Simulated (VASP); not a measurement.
# NaVS2 (R3m) in VASP: single point with LDA

Aim: the single point of NaVS2 with LDA.

Everything below comes from runs of VASP 6.6.1. Logs are shortened: lines on timing, memory, paths and dates and some standing lists are left out, and cuts for length are marked.

## Step 1: The cell of the first run

It takes space group R3m (No. 160, trigonal). Conventional cell: a = 3.412 Å, b = 3.412 Å, c = 21.432 Å, α = 90.00°, β = 90.00°, γ = 120.00°. Na (site symmetry 3m) has 6 S at 2.91 to 2.92 Å and 6 Na at 3.41 Å and 1 V at 3.58 Å within 3.8 Å. V (site symmetry 3m) has 6 S at 2.43 Å within 3.2 Å. S (site symmetry 3m) has 3 V at 2.43 Å and 3 Na at 2.92 Å within 3.2 Å. Within 3.2 Å of S (site symmetry 3m) lie 3 V at 2.43 Å and 3 Na at 2.91 Å.

## Step 2: Single point, LDA (18.00 Å³/atom)

The input, INCAR:

```
SYSTEM = NaVS2
PREC = Accurate
ENCUT = 520
EDIFF = 1E-7
ISMEAR = 0
SIGMA = 0.08
LREAL = .False.
LASPH = .True.
NELM = 100
ALGO = Normal
ISIF = 2
LWAVE = .False.
LCHARG = .False.
NBANDS = 24
```

The input, KPOINTS:

```
Automatic mesh
0
Gamma
  12 12 12
  0 0 0
```

The input, POSCAR:

```
NaVS2
1.0
   -4.9287682618     -2.5163854402     -4.9287682618
   -2.5163854402     -4.9287682618     -4.9287682618
   -4.9287682618     -4.9287682618     -2.5163854402
Na V S
1 1 2
Direct
    0.8347885021      0.8347885021      0.8347885021
    0.0017446500      0.0017446500      0.0017446500
    0.6018022916      0.6018022916      0.6018022916
    0.4016645564      0.4016645564      0.4016645564
```

Potentials or basis: VASP PAW LDA potentials, release 64 (Na_pv, V_sv, S).

The run is started by

```bash
> cat potpaw_LDA.64/Na_pv/POTCAR potpaw_LDA.64/V_sv/POTCAR potpaw_LDA.64/S/POTCAR > POTCAR
> mpirun -np 1 vasp_std > vasp.out
```

OUTCAR:

```text
SYSTEM = NaVS2
   PREC = Accurate
   ENCUT = 520
   EDIFF = 1E-7
   ISMEAR = 0
   LREAL = .False.
   LASPH = .True.
   NELM = 100
   ISIF = 2

 ion  position               nearest neighbor table
   1  0.835  0.835  0.835-
   2  0.002  0.002  0.002-   4 2.43   4 2.43   4 2.43   3 2.43   3 2.43   3 2.43
   3  0.602  0.602  0.602-   2 2.43   2 2.43   2 2.43
   4  0.402  0.402  0.402-   2 2.43   2 2.43   2 2.43

  LATTYP: Found a trigonal (rhomboedric) cell.
 ALAT       =     7.4106483415
 COS(alpha) =     0.8940307052

  Lattice vectors:

 A1 = (  -4.9287682618,  -2.5163854402,  -4.9287682618)
 A2 = (  -2.5163854402,  -4.9287682618,  -4.9287682618)
 A3 = (  -4.9287682618,  -4.9287682618,  -2.5163854402)

Analysis of symmetry for initial positions (statically):
=====================================================================
 Subroutine PRICEL returns:
 Original cell was already a primitive cell.

 Routine SETGRP: Setting up the symmetry group for a
 trigonal (rhombohedral) supercell.

 Subroutine GETGRP returns: Found  6 space group operations
 (whereof  6 operations were pure point group operations)
 out of a pool of 12 trial point group operations.

The static configuration has the point symmetry C_3v.

Analysis of symmetry for dynamics (positions and initial velocities):
=====================================================================
 Subroutine PRICEL returns:
 Original cell was already a primitive cell.

 Routine SETGRP: Setting up the symmetry group for a
 trigonal (rhombohedral) supercell.

 Subroutine GETGRP returns: Found  6 space group operations
 (whereof  6 operations were pure point group operations)
 out of a pool of 12 trial point group operations.

The dynamic configuration has the point symmetry C_3v.

 Subroutine INISYM returns: Found  6 space group operations
 (whereof  6 operations are pure point group operations),
 and found     1 'primitive' translations

----------------------------------------------------------------------------------------

                                     Primitive cell

  volume of cell :      72.0112

  direct lattice vectors                    reciprocal lattice vectors
    -4.928768262 -2.516385440 -4.928768262    -0.165114342  0.249413564 -0.165114342
    -2.516385440 -4.928768262 -4.928768262     0.249413564 -0.165114342 -0.165114342
    -4.928768262 -4.928768262 -2.516385440    -0.165114342 -0.165114342  0.249413564

  length of vectors
     7.410648341  7.410648341  7.410648341     0.341661555  0.341661555  0.341661555

  position of ions in fractional coordinates (direct lattice)
     0.834788502  0.834788502  0.834788502
     0.001744650  0.001744650  0.001744650
     0.601802292  0.601802292  0.601802292
     0.401664556  0.401664556  0.401664556

  ion indices of the primitive-cell ions
   primitive index   ion index
                 1           1
                 2           2
                 3           3
                 4           4

----------------------------------------------------------------------------------------

 KPOINTS: Automatic mesh

Automatic generation of k-mesh.
 Grid dimensions read from file:
 generate k-points for:   12   12   12

 Generating k-lattice:

  Cartesian coordinates                     Fractional coordinates (reciprocal lattice)
    -0.013759529  0.020784464 -0.013759529     0.083333333  0.000000000  0.000000000
     0.020784464 -0.013759529 -0.013759529     0.000000000  0.083333333  0.000000000
    -0.013759529 -0.013759529  0.020784464     0.000000000  0.000000000  0.083333333

  Length of vectors
     0.028471796  0.028471796  0.028471796

  Shift w.r.t. Gamma in fractional coordinates (k-lattice)
     0.000000000  0.000000000  0.000000000

 Subroutine IBZKPT returns following result:
 ===========================================

 Found    189 irreducible k-points:

 Following reciprocal coordinates:
            Coordinates               Weight
  0.000000  0.000000  0.000000      1.000000
  0.083333  0.000000  0.000000      6.000000
  0.166667 -0.000000 -0.000000      6.000000
  0.250000 -0.000000  0.000000      6.000000
  0.333333 -0.000000 -0.000000      6.000000
  0.416667  0.000000  0.000000      6.000000
[... 16 lines left out ...]
  0.500000  0.166667 -0.000000     12.000000
 -0.416667  0.166667  0.000000     12.000000
 [... further k-points ...]
   k-points           NKPTS =    189   k-points in BZ     NKDIM =    189   number of bands    NBANDS=     24
   number of dos      NEDOS =    301   number of ions     NIONS =      4
   total plane-waves  NPLWV = 175616
   dimension x,y,z NGX =    56 NGY =   56 NGZ =   56
   dimension x,y,z NGXF=   112 NGYF=  112 NGZF=  112
   ions per type =               1   1   2
   NGX,Y,Z   is equivalent  to a cutoff of  12.56, 12.56, 12.56 a.u.
   NGXF,Y,Z  is equivalent  to a cutoff of  25.13, 25.13, 25.13 a.u.
 SYSTEM =  NaVS2
   PREC   = accura    normal or accurate (medium, high low for compatibility)
   ISTART =      0    job   : 0-new  1-cont  2-samecut
   ICHARG =      2    charge: 1-file 2-atom 10-const
   ISPIN  =      1    spin polarized calculation?
   LNONCOLLINEAR =      F non collinear calculations
   LSORBIT =      F    spin-orbit coupling
   LASPH  =      T    aspherical Exc in radial PAW
   ENCUT  =  520.0 eV  38.22 Ry    6.18 a.u.  13.78 13.78 13.78*2*pi/ulx,y,z
   NELM   =    100;   NELMIN=  2; NELMDL= -5     # of ELM steps
   EDIFF  = 0.1E-06   stopping-criterion for ELM
   LREAL  =      F    real-space projection
   EDIFFG = 0.1E-05   stopping-criterion for IOM
   NSW    =      0    number of steps for IOM
   IBRION =     -1    ionic relax: 0-MD 1-quasi-New 2-CG
   NFREE  =      0    steps in history (QN), initial steepest desc. (CG)
   ISIF   =      2    stress and relaxation
   ISYM   =      2    0-nonsym 1-usesym 2-fastsym
   POTIM  = 0.5000    time-step for ionic-motion
   TEBEG  =    0.0;   TEEND  =   0.0 temperature during run
   PSTRESS=    0.0 pullay stress
   NELECT =      32.0000    total number of electrons
   NUPDOWN=      -1.0000    fix difference up-down
   EMIN   =  10.00;   EMAX   =-10.00  energy-range for DOS
   EFERMI =   0.00;   METHOD = LEGACY
   ISMEAR =     0;   SIGMA  =   0.08  broadening in eV -4-tet -1-fermi 0-gaus
   EFERMI_NEDOS =   21; number of points for ismear=-14 and -15
   IALGO  =     38    algorithm
   IMIX   =      4    mixing-type and parameters
     AMIX     =   0.40;   BMIX     =  1.00
     AMIX_MAG =   1.60;   BMIX_MAG =  1.00
  volume/ion in A,a.u.               =      18.00       121.49
  Fermi-wavevector in a.u.,A,eV,Ry     =   1.249275  2.360788 21.234466  1.560689
  Thomas-Fermi vector in A             =   2.383324
   LORBIT       =      0    0 simple, 1 ext, 2 COOP (PROOUT), +10 PAW based schemes
   GGA     = CA    functional components
   LHFCALC =     F    Hartree Fock is set to
   AEXX    =    0.0000 exact exchange contribution
   IVDW    =     0    specifies the selected vdW correction
   LEPSILON=     F    determine dielectric tensor
   LRPA    =     F    only Hartree local field effects (RPA)
 non-spin polarized calculation
 Gauss-broadening in eV      SIGMA  =   0.08
  energy-cutoff  :      520.00
  volume of cell :       72.01
 maximum number of plane-waves:      1959
   NGX = 27   NGY = 27   NGZ = 27

 number of electron      32.0000001 magnetization

 Free energy of the ion-electron system (eV)
  ---------------------------------------------------
  ext. energy  EPLUGINS =         0.00000000
  ---------------------------------------------------
  free energy    TOTEN  =       -24.77248719 eV

  energy without entropy =      -24.76375393  energy(sigma->0) =      -24.76812056

 E-fermi :   5.6153     XC(G=0): -10.2723

 val. band max:        5.6073339906   @ k =   0.2500   0.2500   0.1667
 cond. band min:       5.6154751312   @ k =   0.5000   0.3333   0.1667
 fundamental gap:      0.0081411406
 Fermi energy:         5.6153291735

 k-point     1 :       0.0000    0.0000    0.0000
  band No.  band energies     occupation
      1     -58.5963      2.00000
      2     -32.8989      2.00000
      3     -32.8989      2.00000
      4     -32.7177      2.00000
      5     -19.0550      2.00000
      6     -19.0550      2.00000
[... 16 lines left out ...]
     23      12.6760      0.00000
     24      14.0268      0.00000

 k-point     2 :       0.0833    0.0000    0.0000
  band No.  band energies     occupation
      1     -58.5959      2.00000
      2     -32.9037      2.00000
      3     -32.9001      2.00000
      4     -32.7169      2.00000
      5     -19.0601      2.00000
      6     -19.0562      2.00000
[... 16 lines left out ...]
     23      12.9434      0.00000
     24      13.7677      0.00000

 k-point     3 :       0.1667   -0.0000   -0.0000
  band No.  band energies     occupation
      1     -58.5948      2.00000
      2     -32.9169      2.00000
      3     -32.9032      2.00000
      4     -32.7145      2.00000
      5     -19.0737      2.00000
      6     -19.0593      2.00000
[... 16 lines left out ...]
     23      13.0255      0.00000
     24      13.4459      0.00000

 k-point     4 :       0.2500   -0.0000    0.0000
  band No.  band energies     occupation
      1     -58.5933      2.00000
      2     -32.9348      2.00000
      3     -32.9074      2.00000
      4     -32.7113      2.00000
      5     -19.0923      2.00000
      6     -19.0635      2.00000
[... 16 lines left out ...]
     23      11.9590      0.00000
     24      13.3675      0.00000

 k-point     5 :       0.3333   -0.0000   -0.0000
  band No.  band energies     occupation
      1     -58.5917      2.00000
      2     -32.9526      2.00000
      3     -32.9117      2.00000
      4     -32.7080      2.00000
      5     -19.1108      2.00000
      6     -19.0677      2.00000
[... 451 lines left out ...]
 k-point    22 :       0.4167    0.1667   -0.0000
  band No.  band energies     occupation
      1     -58.5911      2.00000
      2     -32.9525      2.00000
      3     -32.9199      2.00000
      4     -32.7068      2.00000
      5     -19.1106      2.00000
      6     -19.0762      2.00000
[... 16 lines left out ...]
     23      12.5152      0.00000
     24      12.8119      0.00000

 k-point    23 :       0.5000    0.1667   -0.0000
  band No.  band energies     occupation
      1     -58.5902      2.00000
      2     -32.9612      2.00000
      3     -32.9252      2.00000
      4     -32.7048      2.00000
      5     -19.1195      2.00000
      6     -19.0816      2.00000
[... 16 lines left out ...]
     23      12.3919      0.00000
     24      12.8300      0.00000

 k-point    24 :      -0.4167    0.1667    0.0000
  band No.  band energies     occupation
      1     -58.5898      2.00000
      2     -32.9643      2.00000
      3     -32.9271      2.00000
      4     -32.7040      2.00000
      5     -19.1227      2.00000
      6     -19.0836      2.00000
[... 16 lines left out ...]
     23      12.1983      0.00000
     24      12.7197      0.00000

 [... further k-points ...]

------------------------ aborting loop because EDIFF is reached ----------------------------------------

  FORCE on cell =-STRESS in cart. coord.  units (eV):
  Direction    XX          YY          ZZ          XY          YZ          ZX
  --------------------------------------------------------------------------------------
  -------------------------------------------------------------------------------------
  Total       -3.9653336     -3.9653336     -3.9653336     -0.2899701     -0.2899701     -0.2899701
  in kB      -88.2247600    -88.2247600    -88.2247600     -6.4515479     -6.4515479     -6.4515479
  external PRESSURE =     -88.2247600 kB  Pullay stress =       0.0000000 kB

 VOLUME and BASIS-vectors are now :
 -----------------------------------------------------------------------------
  energy-cutoff  :      520.00
  volume of cell :       72.01
      direct lattice vectors                 reciprocal lattice vectors
    -4.928768262 -2.516385440 -4.928768262    -0.165114342  0.249413564 -0.165114342
    -2.516385440 -4.928768262 -4.928768262     0.249413564 -0.165114342 -0.165114342
    -4.928768262 -4.928768262 -2.516385440    -0.165114342 -0.165114342  0.249413564

 POSITION                                       TOTAL-FORCE (eV/Angst)
 -----------------------------------------------------------------------------------
    -10.32961    -10.32961    -10.32961        -0.001860     -0.001860     -0.001860
     -0.02159     -0.02159     -0.02159         0.005634      0.005634      0.005634
     -7.44665     -7.44665     -7.44665        -0.266567     -0.266567     -0.266567
     -4.97017     -4.97017     -4.97017         0.262794      0.262794      0.262794
 -----------------------------------------------------------------------------------
    total drift:                                0.000006      0.000006      0.000006

  FREE ENERGIE OF THE ION-ELECTRON SYSTEM (eV)
  ---------------------------------------------------
  free  energy   TOTEN  =       -24.7724871936 eV

  energy  without entropy=      -24.7637539319  energy(sigma->0) =      -24.76812056
```

It took 23 min on 1 thread of Intel Xeon Platinum 8259CL at 2.50GHz (Skylake/Cascade Lake), shared host; peak memory 0.54 GiB.

Results:

- Free energy: -24.7725 eV
- Pressure: -8.8 GPa
- Largest force: 0.462 eV/Å
- Band gap on the k mesh: zero (bands 16 and 17 overlap by 0.64 eV)

Forces on the atoms (eV/Å):
```
Na  -0.002 -0.002 -0.002
V    0.006  0.006  0.006
S   -0.267 -0.267 -0.267
S    0.263  0.263  0.263
```

Stress tensor (GPa, compression positive):
```
-8.82 -0.65 -0.65
-0.65 -8.82 -0.65
-0.65 -0.65 -8.82
```

Caveat: the cell stands under tension; the run has no spin polarisation.
